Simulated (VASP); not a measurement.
# BiClO (P4/nmm) in VASP: a series of runs

The runs below take BiClO through relaxation of shape and atoms at fixed volume, with PBEsol.

Everything below comes from runs of VASP 6.6.1. Logs are shortened: lines on timing, memory, paths and dates and some standing lists are left out, and cuts for length are marked.

### Step 1. The cell of the first run

It takes space group P4/nmm (No. 129, tetragonal). The conventional cell has a = 3.918 Å, b = 3.918 Å, c = 7.437 Å, α = 90.00°, β = 90.00°, γ = 90.00°. Within 3.1 Å of Bi (site symmetry 4mm) lie 4 O at 2.34 Å and 4 Cl at 3.07 Å. Within 4.0 Å of Cl (site symmetry 4mm) lie 6 Bi at 3.07 to 3.88 Å and 4 O at 3.26 Å and 8 Cl at 3.55 to 3.92 Å. Within 3.1 Å of O (site symmetry -4m2) lie 4 Bi at 2.34 Å and 4 O at 2.77 Å.

### Step 2. Relaxation of shape and atoms at fixed volume, PBEsol (19.02 Å³/atom)

Contents of INCAR:

```
  PREC = Accurate
  ENCUT = 600
  EDIFF = 1E-6
  ISMEAR = 0
  SIGMA = 0.02
  LREAL = F
  LASPH = T
  NELM = 100
  ALGO = Normal
  ISIF = 4
  LWAVE = F
  LCHARG = F
  GGA = PS
  IBRION = 2
  NSW = 50
  EDIFFG = -0.01
```

Contents of KPOINTS:

```
regular mesh
0
Gamma
  6 6 4
```

Contents of POSCAR:

```
BiClO
1.0
    3.9176716202      0.0000000000      0.0000000000
    0.0000000000      3.9176716202      0.0000000000
    0.0000000000      0.0000000000      7.4368323797
Bi Cl O
2 2 2
Direct
    0.5000000000      0.0000000000      0.3286935118
    0.0000000000      0.5000000000      0.6713064882
    0.0000000000      0.5000000000      0.1495137680
    0.5000000000      0.0000000000      0.8504862320
    0.0000000000      0.0000000000      0.5000000000
    0.5000000000      0.5000000000      0.5000000000
```

Potentials or basis: VASP PAW PBE potentials, release 64 (Bi_d, Cl, O).

Launch:

```console
$ cat potpaw_PBE.64/Bi_d/POTCAR potpaw_PBE.64/Cl/POTCAR potpaw_PBE.64/O/POTCAR > POTCAR
$ mpirun -np 1 vasp_std > vasp.out
```

OUTCAR:

```text
PREC = Accurate
   ENCUT = 600
   EDIFF = 1E-6
   ISMEAR = 0
   LREAL = F
   LASPH = T
   NELM = 100
   ISIF = 4
   GGA = PS
   IBRION = 2
   NSW = 50
   EDIFFG = -0.01

 ion  position               nearest neighbor table
   1  0.500  0.000  0.329-   5 2.34   6 2.34   6 2.34   5 2.34   3 3.07   3 3.07   3 3.07   3 3.07
                             2 3.76   2 3.76   2 3.76   2 3.76
   2  0.000  0.500  0.671-   5 2.34   6 2.34   5 2.34   6 2.34   4 3.07   4 3.07   4 3.07   4 3.07
                             1 3.76   1 3.76   1 3.76   1 3.76
   3  0.000  0.500  0.150-   1 3.07   1 3.07   1 3.07   1 3.07
   4  0.500  0.000  0.850-   2 3.07   2 3.07   2 3.07   2 3.07
   5  0.000  0.000  0.500-   1 2.34   2 2.34   2 2.34   1 2.34
   6  0.500  0.500  0.500-   1 2.34   2 2.34   1 2.34   2 2.34

  LATTYP: Found a simple tetragonal cell.
 ALAT       =     3.9176716202
 C/A-ratio  =     1.8982786463

  Lattice vectors:

 A1 = (   3.9176716202,   0.0000000000,   0.0000000000)
 A2 = (   0.0000000000,   3.9176716202,   0.0000000000)
 A3 = (   0.0000000000,   0.0000000000,   7.4368323797)

Analysis of symmetry for initial positions (statically):
=====================================================================
 Subroutine PRICEL returns:
 Original cell was already a primitive cell.

 Routine SETGRP: Setting up the symmetry group for a
 simple tetragonal supercell.

 Subroutine GETGRP returns: Found 16 space group operations
 (whereof  8 operations were pure point group operations)
 out of a pool of 16 trial point group operations.

The static configuration has the point symmetry D_2d.
 The point group associated with its full space group is D_4h.

Analysis of symmetry for dynamics (positions and initial velocities):
=====================================================================
 Subroutine PRICEL returns:
 Original cell was already a primitive cell.

 Routine SETGRP: Setting up the symmetry group for a
 simple tetragonal supercell.

 Subroutine GETGRP returns: Found 16 space group operations
 (whereof  8 operations were pure point group operations)
 out of a pool of 16 trial point group operations.

The dynamic configuration has the point symmetry D_2d.
 The point group associated with its full space group is D_4h.

 Subroutine INISYM returns: Found 16 space group operations
 (whereof  8 operations are pure point group operations),
 and found     1 'primitive' translations

----------------------------------------------------------------------------------------

                                     Primitive cell

  volume of cell :     114.1416

  direct lattice vectors                    reciprocal lattice vectors
     3.917671620  0.000000000  0.000000000     0.255253655  0.000000000  0.000000000
     0.000000000  3.917671620  0.000000000     0.000000000  0.255253655  0.000000000
     0.000000000  0.000000000  7.436832380     0.000000000  0.000000000  0.134465852

  length of vectors
     3.917671620  3.917671620  7.436832380     0.255253655  0.255253655  0.134465852

  position of ions in fractional coordinates (direct lattice)
     0.500000000  0.000000000  0.328693512
     0.000000000  0.500000000  0.671306488
     0.000000000  0.500000000  0.149513768
     0.500000000  0.000000000  0.850486232
     0.000000000  0.000000000  0.500000000
     0.500000000  0.500000000  0.500000000

  ion indices of the primitive-cell ions
   primitive index   ion index
                 1           1
                 2           2
                 3           3
                 4           4
                 5           5
                 6           6

----------------------------------------------------------------------------------------

 KPOINTS: regular mesh

Automatic generation of k-mesh.
 Grid dimensions read from file:
 generate k-points for:    6    6    4

 Generating k-lattice:

  Cartesian coordinates                     Fractional coordinates (reciprocal lattice)
     0.042542276  0.000000000  0.000000000     0.166666667  0.000000000  0.000000000
     0.000000000  0.042542276  0.000000000     0.000000000  0.166666667  0.000000000
     0.000000000  0.000000000  0.033616463     0.000000000  0.000000000  0.250000000

  Length of vectors
     0.042542276  0.042542276  0.033616463

  Shift w.r.t. Gamma in fractional coordinates (k-lattice)
     0.000000000  0.000000000  0.000000000

 Subroutine IBZKPT returns following result:
 ===========================================

 Found     30 irreducible k-points:

 Following reciprocal coordinates:
            Coordinates               Weight
  0.000000  0.000000  0.000000      1.000000
  0.166667  0.000000  0.000000      4.000000
  0.333333  0.000000  0.000000      4.000000
  0.500000  0.000000  0.000000      2.000000
  0.166667  0.166667  0.000000      4.000000
  0.333333  0.166667  0.000000      8.000000
[... 16 lines left out ...]
  0.333333  0.000000  0.500000      4.000000
  0.500000  0.000000  0.500000      2.000000
 [... further k-points ...]
   k-points           NKPTS =     30   k-points in BZ     NKDIM =     30   number of bands    NBANDS=     33
   number of dos      NEDOS =    301   number of ions     NIONS =      6
   total plane-waves  NPLWV =  61440
   dimension x,y,z NGX =    32 NGY =   32 NGZ =   60
   dimension x,y,z NGXF=    64 NGYF=   64 NGZF=  120
   ions per type =               2   2   2
   NGX,Y,Z   is equivalent  to a cutoff of  13.58, 13.58, 13.41 a.u.
   NGXF,Y,Z  is equivalent  to a cutoff of  27.16, 27.16, 26.83 a.u.
 SYSTEM =  unknown system
   PREC   = accura    normal or accurate (medium, high low for compatibility)
   ISTART =      0    job   : 0-new  1-cont  2-samecut
   ICHARG =      2    charge: 1-file 2-atom 10-const
   ISPIN  =      1    spin polarized calculation?
   LNONCOLLINEAR =      F non collinear calculations
   LSORBIT =      F    spin-orbit coupling
   LASPH  =      T    aspherical Exc in radial PAW
   ENCUT  =  600.0 eV  44.10 Ry    6.64 a.u.   7.82  7.82 14.85*2*pi/ulx,y,z
   NELM   =    100;   NELMIN=  2; NELMDL= -5     # of ELM steps
   EDIFF  = 0.1E-05   stopping-criterion for ELM
   LREAL  =      F    real-space projection
   EDIFFG = -.1E-01   stopping-criterion for IOM
   NSW    =     50    number of steps for IOM
   IBRION =      2    ionic relax: 0-MD 1-quasi-New 2-CG
   NFREE  =      1    steps in history (QN), initial steepest desc. (CG)
   ISIF   =      4    stress and relaxation
   ISYM   =      2    0-nonsym 1-usesym 2-fastsym
   POTIM  = 0.5000    time-step for ionic-motion
   TEBEG  =    0.0;   TEEND  =   0.0 temperature during run
   PSTRESS=    0.0 pullay stress
   NELECT =      56.0000    total number of electrons
   NUPDOWN=      -1.0000    fix difference up-down
   EMIN   =  10.00;   EMAX   =-10.00  energy-range for DOS
   EFERMI =   0.00;   METHOD = LEGACY
   ISMEAR =     0;   SIGMA  =   0.02  broadening in eV -4-tet -1-fermi 0-gaus
   EFERMI_NEDOS =   21; number of points for ismear=-14 and -15
   IALGO  =     38    algorithm
   IMIX   =      4    mixing-type and parameters
     AMIX     =   0.40;   BMIX     =  1.00
     AMIX_MAG =   1.60;   BMIX_MAG =  1.00
  volume/ion in A,a.u.               =      19.02       128.38
  Fermi-wavevector in a.u.,A,eV,Ry     =   1.291188  2.439992 22.683177  1.667167
  Thomas-Fermi vector in A             =   2.422973
   LORBIT       =      0    0 simple, 1 ext, 2 COOP (PROOUT), +10 PAW based schemes
   GGA     = PS    functional components
   LHFCALC =     F    Hartree Fock is set to
   AEXX    =    0.0000 exact exchange contribution
   IVDW    =     0    specifies the selected vdW correction
   LEPSILON=     F    determine dielectric tensor
   LRPA    =     F    only Hartree local field effects (RPA)
 conjugate gradient relaxation of ions
 non-spin polarized calculation
 Gauss-broadening in eV      SIGMA  =   0.02
  energy-cutoff  :      600.00
  volume of cell :      114.14
 maximum number of plane-waves:      3832
 NGX is ok and might be reduce to    32
   NGX = 15   NGY = 15   NGZ = 29

--------------------------------------- Ionic step        1  -------------------------------------------

 number of electron      55.9999977 magnetization

 Free energy of the ion-electron system (eV)
  ---------------------------------------------------
  ext. energy  EPLUGINS =         0.00000000
  ---------------------------------------------------
  free energy    TOTEN  =       -30.84810462 eV

  energy without entropy =      -30.84810462  energy(sigma->0) =      -30.84810462

------------------------ aborting loop because EDIFF is reached ----------------------------------------

  FORCE on cell =-STRESS in cart. coord.  units (eV):
  Direction    XX          YY          ZZ          XY          YZ          ZX
  --------------------------------------------------------------------------------------
  -------------------------------------------------------------------------------------
  Total       -2.0714720     -2.0714720     -1.6538177      0.0000000      0.0000000      0.0000000
  in kB      -29.0767321    -29.0767321    -23.2142233      0.0000000      0.0000000      0.0000000
  external PRESSURE =     -27.1225625 kB  Pullay stress =       0.0000000 kB
[... 101 lines left out ...]
  FREE ENERGIE OF THE ION-ELECTRON SYSTEM (eV)
  ---------------------------------------------------
  free  energy   TOTEN  =       -30.8561078643 eV

  energy  without entropy=      -30.8561078643  energy(sigma->0) =      -30.85610786

[... ionic steps 4 to 8 ...]

--------------------------------------- Ionic step        9  -------------------------------------------

 number of electron      55.9999993 magnetization

------------------------ aborting loop because EDIFF is reached ----------------------------------------
[... 75 lines left out ...]
--------------------------------------- Ionic step       11  -------------------------------------------

 number of electron      55.9999993 magnetization

 Free energy of the ion-electron system (eV)
  ---------------------------------------------------
  ext. energy  EPLUGINS =         0.00000000
  ---------------------------------------------------
  free energy    TOTEN  =       -30.86514809 eV

  energy without entropy =      -30.86514809  energy(sigma->0) =      -30.86514809

 E-fermi :   4.4689     XC(G=0): -10.3698

 val. band max:        4.3087089187   @ k =   0.3333   0.0000   0.5000
 cond. band min:       6.8671419995   @ k =   0.0000   0.0000   0.5000
 fundamental gap:      2.5584330808
 Fermi energy:         4.4689474286

 k-point     1 :       0.0000    0.0000    0.0000
  band No.  band energies     occupation
      1     -17.5099      2.00000
      2     -17.3091      2.00000
      3     -17.3091      2.00000
      4     -17.3055      2.00000
      5     -17.3004      2.00000
      6     -17.2666      2.00000
[... 853 lines left out ...]
     32       9.6056      0.00000
     33       9.9345      0.00000

 [... further k-points ...]

------------------------ aborting loop because EDIFF is reached ----------------------------------------

  FORCE on cell =-STRESS in cart. coord.  units (eV):
  Direction    XX          YY          ZZ          XY          YZ          ZX
  --------------------------------------------------------------------------------------
  -------------------------------------------------------------------------------------
  Total       -0.6107886     -0.6107886     -0.6232158      0.0000000     -0.0000000      0.0000000
  in kB       -8.5734867     -8.5734867     -8.7479238      0.0000000     -0.0000000      0.0000000
  external PRESSURE =      -8.6316324 kB  Pullay stress =       0.0000000 kB
[... 21 lines left out ...]
  FREE ENERGIE OF THE ION-ELECTRON SYSTEM (eV)
  ---------------------------------------------------
  free  energy   TOTEN  =       -30.8651480925 eV

  energy  without entropy=      -30.8651480925  energy(sigma->0) =      -30.86514809

 reached required accuracy - stopping structural energy minimisation
```

It took 4.2 min on 1 thread of Intel Xeon 6975P-C (Granite Rapids), shared host; peak memory 0.32 GiB.

Results:

| Item | Value |
| --- | --- |
| Free energy | -30.8651 eV |
| Energy gained by relaxing | 2.8 meV/atom |
| Ionic steps | 11 |
| Pressure after relaxing | -0.9 GPa |
| Band gap on the k mesh | 2.56 eV (least direct gap 2.93 eV) |

Step by step:
| step | energy change (eV) | largest force (eV/Å) | pressure (GPa) | volume (Å³) |
| --- | --- | --- | --- | --- |
| 1 | 0.0000 | 0.2906 | -2.71 | 114.14 |
| 2 | -0.0068 | 0.1055 | -2.18 | 114.14 |
| 3 | -0.0080 | 0.1195 | -1.87 | 114.14 |
| 4 | -0.0117 | 0.1033 | -1.64 | 114.14 |
| 5 | -0.0161 | 0.0493 | -0.97 | 114.14 |
| 6 | -0.0161 | 0.0540 | -1.02 | 114.14 |
| 7 | -0.0168 | 0.0298 | -0.93 | 114.14 |
| 8 | -0.0168 | 0.0374 | -0.75 | 114.14 |
| 9 | -0.0170 | 0.0228 | -0.83 | 114.14 |
| 10 | -0.0170 | 0.0218 | -0.89 | 114.14 |
| 11 | -0.0170 | 0.0018 | -0.86 | 114.14 |

Final structure:
```
Bi Cl O
1.0
     3.88168    0.00000    0.00000
     0.00000    3.88168    0.00000
     0.00000    0.00000    7.57537
Bi Cl O
2 2 2
Direct
  0.50000 0.00000 0.33281
  0.00000 0.50000 0.66719
  0.00000 0.50000 0.15640
  0.50000 0.00000 0.84360
  0.00000 0.00000 0.50000
  0.50000 0.50000 0.50000
```

Levels at points of the mesh, in eV from the valence-band top:
```
           k point  band 25  band 26  band 27  band 28  band 29  band 30  band 31  band 32
(0.00, 0.00, 0.00)    -1.04    -1.04    -0.83    -0.79     2.96     3.61     5.35     5.35
(0.50, 0.00, 0.00)    -0.89    -0.89    -0.02    -0.02     4.55     4.55     5.24     5.24
(0.50, 0.50, 0.00)    -0.75    -0.75    -0.57    -0.57     4.08     4.08     5.72     5.72
(0.00, 0.00, 0.50)    -0.82    -0.82    -0.43    -0.37     2.56     2.93     5.33     5.33
(0.50, 0.00, 0.50)    -0.71    -0.71    -0.01    -0.01     4.37     4.37     5.30     5.30
(0.50, 0.50, 0.50)    -1.27    -1.27    -0.57    -0.57     4.47     4.47     5.95     5.95
```

Caveat: the PAW data sets were made with another functional, which shifts forces and pressure a little; spin-orbit coupling is left out, which moves the levels of the heavy elements.

### Step 3. Relaxation of shape and atoms at fixed volume, PBEsol (19.58 Å³/atom)

This run uses another cell than the first one, of 19.58 Å³/atom.

Contents of INCAR:

```
SYSTEM = BiClO
PREC = Accurate
ENCUT = 600
EDIFF = 1E-7
ISMEAR = 0
SIGMA = 0.02
LREAL = .False.
LASPH = .True.
NELM = 60
ALGO = Normal
ISIF = 4
LWAVE = .False.
LCHARG = .False.
GGA = PS
IBRION = 2
NSW = 50
EDIFFG = -0.01
```

Contents of KPOINTS:

```
Automatic mesh
0
Gamma
  6 6 4
  0 0 0
```

Contents of POSCAR:

```
BiClO
1.0
    3.9200502018      0.0000000000      0.0000000000
    0.0000000000      3.9200502018      0.0000000000
    0.0000000000      0.0000000000      7.6441541615
Bi Cl O
2 2 2
Direct
    0.5000000000      0.0000000000      0.3331256475
    0.0000000000      0.5000000000      0.6668743525
    0.0000000000      0.5000000000      0.1565902959
    0.5000000000      0.0000000000      0.8434097041
    0.0000000000      0.0000000000      0.5000000000
    0.5000000000      0.5000000000      0.5000000000
```

Potentials or basis: VASP PAW PBE potentials, release 64 (Bi_d, Cl, O).

Launch:

```console
$ cat potpaw_PBE.64/Bi_d/POTCAR potpaw_PBE.64/Cl/POTCAR potpaw_PBE.64/O/POTCAR > POTCAR
$ mpirun -np 1 vasp_std > vasp.out
```

Run time: 4.9 min. Hardware: 1 thread of Intel Xeon 6975P-C (Granite Rapids), shared host; peak memory 0.33 GiB.

It converged, with:

| Property | Result |
| --- | --- |
| Free energy | -30.8464 eV |
| Energy gained by relaxing | 3.7 meV/atom |
| Ionic steps | 10 |
| Pressure after relaxing | -1.1 GPa |
| Band gap on the k mesh | 2.58 eV (least direct gap 2.99 eV) |

Step by step:
| step | energy change (eV) | largest force (eV/Å) | pressure (GPa) | volume (Å³) |
| --- | --- | --- | --- | --- |
| 1 | 0.0000 | 0.2917 | -3.34 | 117.47 |
| 2 | -0.0077 | 0.1166 | -2.79 | 117.47 |
| 3 | -0.0096 | 0.1373 | -2.34 | 117.47 |
| 4 | -0.0148 | 0.1199 | -2.06 | 117.47 |
| 5 | -0.0200 | 0.0643 | -1.18 | 117.47 |
| 6 | -0.0202 | 0.0752 | -1.36 | 117.47 |
| 7 | -0.0215 | 0.0444 | -1.24 | 117.47 |
| 8 | -0.0221 | 0.0157 | -1.08 | 117.47 |
| 9 | -0.0221 | 0.0175 | -1.12 | 117.47 |
| 10 | -0.0221 | 0.0005 | -1.10 | 117.47 |

Final structure:
```
Bi Cl O
1.0
     3.87690    0.00000    0.00000
     0.00000    3.87690    0.00000
     0.00000    0.00000    7.81525
Bi Cl O
2 2 2
Cartesian
  1.9385 3.8769 2.6388
  0.0000 1.9385 5.1765
  0.0000 1.9385 1.2887
  1.9385 0.0000 6.5266
  0.0000 0.0000 3.9076
  1.9385 1.9385 3.9076
```

Levels at points of the mesh, in eV from the valence-band top:
```
           k point  band 24  band 25  band 26  band 27  band 28  band 29  band 30  band 31  band 32  band 33
(0.00, 0.00, 0.00)    -1.20    -1.05    -1.05    -0.87    -0.71     2.87     3.48     5.35     5.35     7.18
(0.50, 0.00, 0.00)    -0.92    -0.87    -0.87    -0.02    -0.02     4.53     4.53     5.26     5.26     5.80
(0.50, 0.50, 0.00)    -1.09    -0.79    -0.79    -0.58    -0.58     4.07     4.07     5.67     5.67     6.73
(0.00, 0.00, 0.50)    -1.17    -0.86    -0.86    -0.52    -0.41     2.58     2.91     5.30     5.30     7.15
(0.50, 0.00, 0.50)    -0.93    -0.73    -0.73     0.00     0.00     4.38     4.38     5.31     5.31     5.65
(0.50, 0.50, 0.50)    -1.58    -1.15    -1.15    -0.58    -0.58     4.42     4.42     5.86     5.86     6.50
```

Caveat: the PAW data sets were made with another functional, which shifts forces and pressure a little; spin-orbit coupling is left out, which moves the levels of the heavy elements.
